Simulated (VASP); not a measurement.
VASP 6.6.1 run: Cs₃Bi

INCAR

```
ADDGRID = .TRUE.
ISIF = 2
SIGMA = 0.02
PREC = Accurate
IBRION = -1
NBANDS = 29
ISMEAR = -1
LREAL = .TRUE.
NELM = 120
EDIFF = 1E-7
LCHARG = .FALSE.
LWAVE = .FALSE.
GGA = PE
LASPH = .TRUE.
NSW = 0
ENCUT = 520
```

KPOINTS

```
KPOINTS created by Atomic Simulation Environment
0
Gamma
2 2 2
0 0 0
```

POSCAR

```
Cs Bi
 1.0000000000000000
    -0.0000000000000000    4.6804876890258980    4.6804876890258980
     4.6804876890258980   -0.0000000000000000    4.6804876890258980
     4.6804876890258980    4.6804876890258980   -0.0000000000000000
 Cs  Bi
   3   1
Cartesian
  2.3402438445129490  2.3402438445129490  2.3402438445129490
  7.0207315335388474  7.0207315335388474  7.0207315335388465
  4.6804876890258980  4.6804876890258980  4.6804876890258980
  0.0000000000000000  0.0000000000000000 -0.0000000000000000
```

The recommended PBE PAW datasets give the neutral cell 42 valence electrons.

Command

```
mpirun -np 1 vasp_std
```

Predict the outcome of this run.

It converged. Results: gap between bands v and c on the k mesh 0.24 eV; least direct gap on the k mesh 0.64 eV; pressure 1.6 GPa. Band v is the last that the valence electrons fill when counted band by band, and c is the next.

OSZICAR

```
N       E                     dE             d eps       ncg     rms          rms(c)
DAV:   1     0.371831438796E+03    0.37183E+03   -0.18176E+04   174   0.126E+03
DAV:   2     0.294991746671E+02   -0.34233E+03   -0.33379E+03   221   0.297E+02
DAV:   3    -0.770194191664E+01   -0.37201E+02   -0.37080E+02   199   0.107E+02
DAV:   4    -0.879654276951E+01   -0.10946E+01   -0.10930E+01   215   0.235E+01
DAV:   5    -0.883004800884E+01   -0.33505E-01   -0.33499E-01   247   0.361E+00    0.315E+00
DAV:   6    -0.770232445242E+01    0.11277E+01   -0.17522E+00   197   0.452E+00    0.144E+00
DAV:   7    -0.749996128113E+01    0.20236E+00   -0.11437E+00   210   0.367E+00    0.776E-01
DAV:   8    -0.751317123101E+01   -0.13210E-01   -0.15508E-01   202   0.218E+00    0.282E-01
DAV:   9    -0.751354596240E+01   -0.37473E-03   -0.62606E-02   197   0.831E-01    0.167E-01
DAV:  10    -0.751102075416E+01    0.25252E-02   -0.80511E-03   194   0.434E-01    0.543E-02
DAV:  11    -0.751089930872E+01    0.12145E-03   -0.13385E-03   223   0.105E-01    0.258E-02
DAV:  12    -0.751091467240E+01   -0.15364E-04   -0.30604E-04   210   0.609E-02    0.902E-03
DAV:  13    -0.751091390472E+01    0.76768E-06   -0.29032E-05   210   0.294E-02    0.560E-03
DAV:  14    -0.751091146779E+01    0.24369E-05   -0.62683E-06   204   0.114E-02    0.210E-03
DAV:  15    -0.751091116156E+01    0.30623E-06   -0.20232E-06   205   0.528E-03    0.537E-04
DAV:  16    -0.751091116138E+01    0.18508E-09   -0.14713E-07   164   0.177E-03
   1 F= -.75109112E+01 E0= -.75107086E+01  d E =-.405217E-03
```

These settings aren't sound, so the numbers aren't properties of the crystal.

On sound settings PBE gives a gap of 0.32 eV on its mesh and a pressure of 0.5 GPa for the intended cell.

Run time: the VASP run behind this (4 atoms in its input) needed 65 s (wall time) on one MPI rank of Intel Xeon Platinum 8488C. The host was shared, so the time is rough.
